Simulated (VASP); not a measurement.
# LaP (Fm-3m) in VASP: relaxation of cell and atoms with PBE

Aim: the relaxation of cell and atoms of LaP with PBE.

Everything below comes from runs of VASP 6.6.1. Logs are shortened: lines on timing, memory, paths and dates and some standing lists are left out, and cuts for length are marked.

**1. The cell of the first run**

Symmetry: Fm-3m, No. 225, cubic system. Conventional cell: a = 6.053 Å, b = 6.053 Å, c = 6.053 Å, α = 90.00°, β = 90.00°, γ = 90.00°. La (site symmetry m-3m) is surrounded by 6 P at 3.03 Å. P (site symmetry m-3m) is surrounded by 6 La at 3.03 Å.

**2. Relaxation of cell and atoms, PBE (cell and atoms relaxed tightly for response)**

INCAR reads:

```
PREC = Accurate
ENCUT = 600
EDIFF = 1E-6
ISMEAR = -1
SIGMA = 0.15
LREAL = False
LASPH = True
NELM = 100
ALGO = Fast
ISIF = 3
LWAVE = False
LCHARG = False
GGA = PE
IBRION = 2
NSW = 80
EDIFFG = -0.001
```

KPOINTS reads:

```
Automatic mesh
0
Gamma
  12 12 12
```

POSCAR reads:

```
LaP
1.0
    0.0000000000      3.0266449185      3.0266449185
    3.0266449185      0.0000000000      3.0266449185
    3.0266449185      3.0266449185      0.0000000000
La P
1 1
Direct
    0.0000000000      0.0000000000      0.0000000000
    0.5000000000      0.5000000000      0.5000000000
```

Potentials or basis: VASP PAW PBE potentials, release 64 (La, P).

Started as:

```sh
> cat potpaw_PBE.64/La/POTCAR potpaw_PBE.64/P/POTCAR > POTCAR
> mpirun -np 1 vasp_std > vasp.out
```

OUTCAR:

```text
PREC = Accurate
   ENCUT = 600
   EDIFF = 1E-6
   ISMEAR = -1
   LREAL = False
   LASPH = True
   NELM = 100
   ISIF = 3
   GGA = PE
   IBRION = 2
   NSW = 80
   EDIFFG = -0.001

 ion  position               nearest neighbor table
   1  0.000  0.000  0.000-   2 3.03   2 3.03   2 3.03   2 3.03   2 3.03   2 3.03
   2  0.500  0.500  0.500-   1 3.03   1 3.03   1 3.03   1 3.03   1 3.03   1 3.03

  LATTYP: Found a face centered cubic cell.
 ALAT       =     6.0532898370

  Lattice vectors:

 A1 = (   0.0000000000,   3.0266449185,   3.0266449185)
 A2 = (   3.0266449185,   0.0000000000,   3.0266449185)
 A3 = (   3.0266449185,   3.0266449185,   0.0000000000)

Analysis of symmetry for initial positions (statically):
=====================================================================
 Subroutine PRICEL returns:
 Original cell was already a primitive cell.

 Routine SETGRP: Setting up the symmetry group for a
 face centered cubic supercell.

 Subroutine GETGRP returns: Found 48 space group operations
 (whereof 48 operations were pure point group operations)
 out of a pool of 48 trial point group operations.

The static configuration has the point symmetry O_h .

Analysis of symmetry for dynamics (positions and initial velocities):
=====================================================================
 Subroutine PRICEL returns:
 Original cell was already a primitive cell.

 Routine SETGRP: Setting up the symmetry group for a
 face centered cubic supercell.

 Subroutine GETGRP returns: Found 48 space group operations
 (whereof 48 operations were pure point group operations)
 out of a pool of 48 trial point group operations.

The dynamic configuration has the point symmetry O_h .

 Subroutine INISYM returns: Found 48 space group operations
 (whereof 48 operations are pure point group operations),
 and found     1 'primitive' translations

----------------------------------------------------------------------------------------

                                     Primitive cell

  volume of cell :      55.4516

  direct lattice vectors                    reciprocal lattice vectors
     0.000000000  3.026644919  3.026644919    -0.165199425  0.165199425  0.165199425
     3.026644919  0.000000000  3.026644919     0.165199425 -0.165199425  0.165199425
     3.026644919  3.026644919  0.000000000     0.165199425  0.165199425 -0.165199425

  length of vectors
     4.280322292  4.280322292  4.280322292     0.286133797  0.286133797  0.286133797

  position of ions in fractional coordinates (direct lattice)
     0.000000000  0.000000000  0.000000000
     0.500000000  0.500000000  0.500000000

  ion indices of the primitive-cell ions
   primitive index   ion index
                 1           1
                 2           2

----------------------------------------------------------------------------------------

 KPOINTS: Automatic mesh

Automatic generation of k-mesh.
 Grid dimensions read from file:
 generate k-points for:   12   12   12

 Generating k-lattice:

  Cartesian coordinates                     Fractional coordinates (reciprocal lattice)
    -0.013766619  0.013766619  0.013766619     0.083333333  0.000000000  0.000000000
     0.013766619 -0.013766619  0.013766619     0.000000000  0.083333333  0.000000000
     0.013766619  0.013766619 -0.013766619     0.000000000  0.000000000  0.083333333

  Length of vectors
     0.023844483  0.023844483  0.023844483

  Shift w.r.t. Gamma in fractional coordinates (k-lattice)
     0.000000000  0.000000000  0.000000000

 Subroutine IBZKPT returns following result:
 ===========================================

 Found     72 irreducible k-points:

 Following reciprocal coordinates:
            Coordinates               Weight
  0.000000  0.000000  0.000000      1.000000
  0.083333  0.000000  0.000000      8.000000
  0.166667  0.000000  0.000000      8.000000
  0.250000  0.000000  0.000000      8.000000
  0.333333  0.000000  0.000000      8.000000
  0.416667  0.000000  0.000000      8.000000
[... 16 lines left out ...]
  0.500000  0.166667  0.000000     24.000000
 -0.416667  0.166667  0.000000     24.000000
 [... further k-points ...]
   k-points           NKPTS =     72   k-points in BZ     NKDIM =     72   number of bands    NBANDS=     12
   number of dos      NEDOS =    301   number of ions     NIONS =      2
   total plane-waves  NPLWV =  46656
   dimension x,y,z NGX =    36 NGY =   36 NGZ =   36
   dimension x,y,z NGXF=    72 NGYF=   72 NGZF=   72
   ions per type =               1   1
   NGX,Y,Z   is equivalent  to a cutoff of  13.98, 13.98, 13.98 a.u.
   NGXF,Y,Z  is equivalent  to a cutoff of  27.96, 27.96, 27.96 a.u.
 SYSTEM =  unknown system
   PREC   = accura    normal or accurate (medium, high low for compatibility)
   ISTART =      0    job   : 0-new  1-cont  2-samecut
   ICHARG =      2    charge: 1-file 2-atom 10-const
   ISPIN  =      1    spin polarized calculation?
   LNONCOLLINEAR =      F non collinear calculations
   LSORBIT =      F    spin-orbit coupling
   LASPH  =      T    aspherical Exc in radial PAW
   ENCUT  =  600.0 eV  44.10 Ry    6.64 a.u.   8.55  8.55  8.55*2*pi/ulx,y,z
   NELM   =    100;   NELMIN=  2; NELMDL= -5     # of ELM steps
   EDIFF  = 0.1E-05   stopping-criterion for ELM
   LREAL  =      F    real-space projection
   EDIFFG = -.1E-02   stopping-criterion for IOM
   NSW    =     80    number of steps for IOM
   IBRION =      2    ionic relax: 0-MD 1-quasi-New 2-CG
   NFREE  =      1    steps in history (QN), initial steepest desc. (CG)
   ISIF   =      3    stress and relaxation
   ISYM   =      2    0-nonsym 1-usesym 2-fastsym
   POTIM  = 0.5000    time-step for ionic-motion
   TEBEG  =    0.0;   TEEND  =   0.0 temperature during run
   PSTRESS=    0.0 pullay stress
   NELECT =      16.0000    total number of electrons
   NUPDOWN=      -1.0000    fix difference up-down
   EMIN   =  10.00;   EMAX   =-10.00  energy-range for DOS
   EFERMI =   0.00;   METHOD = LEGACY
   ISMEAR =    -1;   SIGMA  =   0.15  broadening in eV -4-tet -1-fermi 0-gaus
   EFERMI_NEDOS =   21; number of points for ismear=-14 and -15
   IALGO  =     68    algorithm
   IMIX   =      4    mixing-type and parameters
     AMIX     =   0.40;   BMIX     =  1.00
     AMIX_MAG =   1.60;   BMIX_MAG =  1.00
  volume/ion in A,a.u.               =      27.73       187.10
  Fermi-wavevector in a.u.,A,eV,Ry     =   1.081791  2.044289 15.922513  1.170272
  Thomas-Fermi vector in A             =   2.217816
   LORBIT       =      0    0 simple, 1 ext, 2 COOP (PROOUT), +10 PAW based schemes
   GGA     = PE    functional components
   LHFCALC =     F    Hartree Fock is set to
   AEXX    =    0.0000 exact exchange contribution
   IVDW    =     0    specifies the selected vdW correction
   LEPSILON=     F    determine dielectric tensor
   LRPA    =     F    only Hartree local field effects (RPA)
 conjugate gradient relaxation of ions
 non-spin polarized calculation
 RMM-DIIS sequential band-by-band and
  energy-cutoff  :      600.00
  volume of cell :       55.45
 maximum number of plane-waves:      1874
 NGX is ok and might be reduce to    36
   NGX = 17   NGY = 17   NGZ = 17

--------------------------------------- Ionic step        1  -------------------------------------------

 number of electron      16.0000001 magnetization

 Free energy of the ion-electron system (eV)
  ---------------------------------------------------
  ext. energy  EPLUGINS =         0.00000000
  ---------------------------------------------------
  free energy    TOTEN  =       -13.46090197 eV

  energy without entropy =      -13.43671813  energy(sigma->0) =      -13.44881005

------------------------ aborting loop because EDIFF is reached ----------------------------------------

  FORCE on cell =-STRESS in cart. coord.  units (eV):
  Direction    XX          YY          ZZ          XY          YZ          ZX
  --------------------------------------------------------------------------------------
  -------------------------------------------------------------------------------------
  Total       -0.0724090     -0.0724090     -0.0724090      0.0000000      0.0000000     -0.0000000
  in kB       -2.0921315     -2.0921315     -2.0921315      0.0000000      0.0000000     -0.0000000
  external PRESSURE =      -2.0921315 kB  Pullay stress =       0.0000000 kB
[... 57 lines left out ...]
  energy  without entropy=      -13.4365601419  energy(sigma->0) =      -13.44875275

--------------------------------------- Ionic step        3  -------------------------------------------

 number of electron      16.0000001 magnetization

 Free energy of the ion-electron system (eV)
  ---------------------------------------------------
  ext. energy  EPLUGINS =         0.00000000
  ---------------------------------------------------
  free energy    TOTEN  =       -13.46101399 eV

  energy without entropy =      -13.43668962  energy(sigma->0) =      -13.44885180

 E-fermi :   6.5366     XC(G=0):  -9.6566

 val. band max:        6.4519518883   @ k =   0.0000   0.0000   0.0000
 cond. band min:       6.6283468758   @ k =   0.3333   0.3333   0.0000
 fundamental gap:      0.1763949875
 Fermi energy:         6.5365645527

 k-point     1 :       0.0000    0.0000    0.0000
  band No.  band energies     occupation
      1     -25.4411      2.00000
      2      -8.9612      2.00000
      3      -8.9612      2.00000
      4      -8.9612      2.00000
      5      -2.7846      2.00000
      6       6.4520      1.27479
      7       6.4520      1.27479
      8       6.4520      1.27479
      9       8.1647      0.00004
     10       8.1647      0.00004
     11       8.1647      0.00004
     12       8.9958      0.00000
[... 331 lines left out ...]
 k-point    24 :      -0.4167    0.1667    0.0000
  band No.  band energies     occupation
      1     -25.3911      2.00000
      2      -9.5428      2.00000
      3      -9.1149      2.00000
      4      -9.0314      2.00000
      5      -1.5746      2.00000
      6       3.7385      2.00000
      7       4.8651      1.99997
      8       5.0093      1.99992
      9       8.7850      0.00000
     10       9.0234      0.00000
     11       9.1134      0.00000
     12       9.3618      0.00000

 [... further k-points ...]

------------------------ aborting loop because EDIFF is reached ----------------------------------------

  FORCE on cell =-STRESS in cart. coord.  units (eV):
  Direction    XX          YY          ZZ          XY          YZ          ZX
  --------------------------------------------------------------------------------------
  -------------------------------------------------------------------------------------
  Total        0.0015734      0.0015734      0.0015734      0.0000000      0.0000000     -0.0000000
  in kB        0.0455954      0.0455954      0.0455954      0.0000000      0.0000000     -0.0000000
  external PRESSURE =       0.0455954 kB  Pullay stress =       0.0000000 kB
[... 17 lines left out ...]
  FREE ENERGIE OF THE ION-ELECTRON SYSTEM (eV)
  ---------------------------------------------------
  free  energy   TOTEN  =       -13.4610139888 eV

  energy  without entropy=      -13.4366896211  energy(sigma->0) =      -13.44885180

 reached required accuracy - stopping structural energy minimisation
```

Run time: 2.4 min. Hardware: 1 thread of Intel Xeon Platinum 8488C (Sapphire Rapids), shared host; peak memory 0.28 GiB.

What came out:

```
Free energy                            : -13.4610 eV
Relaxed volume                         : 27.64 Å³/atom
Relaxed cell                           : a = 4.276 Å, b = 4.276 Å, c = 4.276 Å, α = 60.00°, β = 60.00°, γ = 60.00°
Space group after relaxing (to 0.05 Å) : Fm-3m (No. 225)
Energy gained by relaxing              : 0.1 meV/atom
Ionic steps                            : 3
Pressure after relaxing                : 0.0 GPa
Band gap on the k mesh                 : none (metal or under the smearing width)
```

Step by step:
| step | energy change (eV) | largest force (eV/Å) | pressure (GPa) | volume (Å³) |
| --- | --- | --- | --- | --- |
| 1 | 0.0000 | 0.0000 | -0.21 | 55.45 |
| 2 | 0.0000 | 0.0000 | 0.16 | 55.16 |
| 3 | -0.0001 | 0.0000 | 0.00 | 55.29 |

Final structure:
```cif
data_structure
_symmetry_space_group_name_H-M 'P 1'
_symmetry_Int_Tables_number 1
_cell_length_a 4.2761
_cell_length_b 4.2761
_cell_length_c 4.2761
_cell_angle_alpha 60.000
_cell_angle_beta 60.000
_cell_angle_gamma 60.000
_cell_volume 55.29
loop_
_atom_site_label
_atom_site_type_symbol
_atom_site_fract_x
_atom_site_fract_y
_atom_site_fract_z
_atom_site_occupancy
La1 La 0.00000 0.00000 0.00000 1
P1 P 0.50000 0.50000 0.50000 1
```

Levels at points of the mesh, in eV from the Fermi level:
```csv
k point,band 6,band 7,band 8,band 9,band 10,band 11
"(0.00, 0.00, 0.00)",-0.08,-0.08,-0.08,1.63,1.63,1.63
"(0.50, 0.00, 0.00)",-3.19,-1.82,-1.82,2.31,2.59,2.59
"(0.50, 0.50, 0.00)",-1.10,-0.31,-0.31,-0.23,2.73,2.77
```
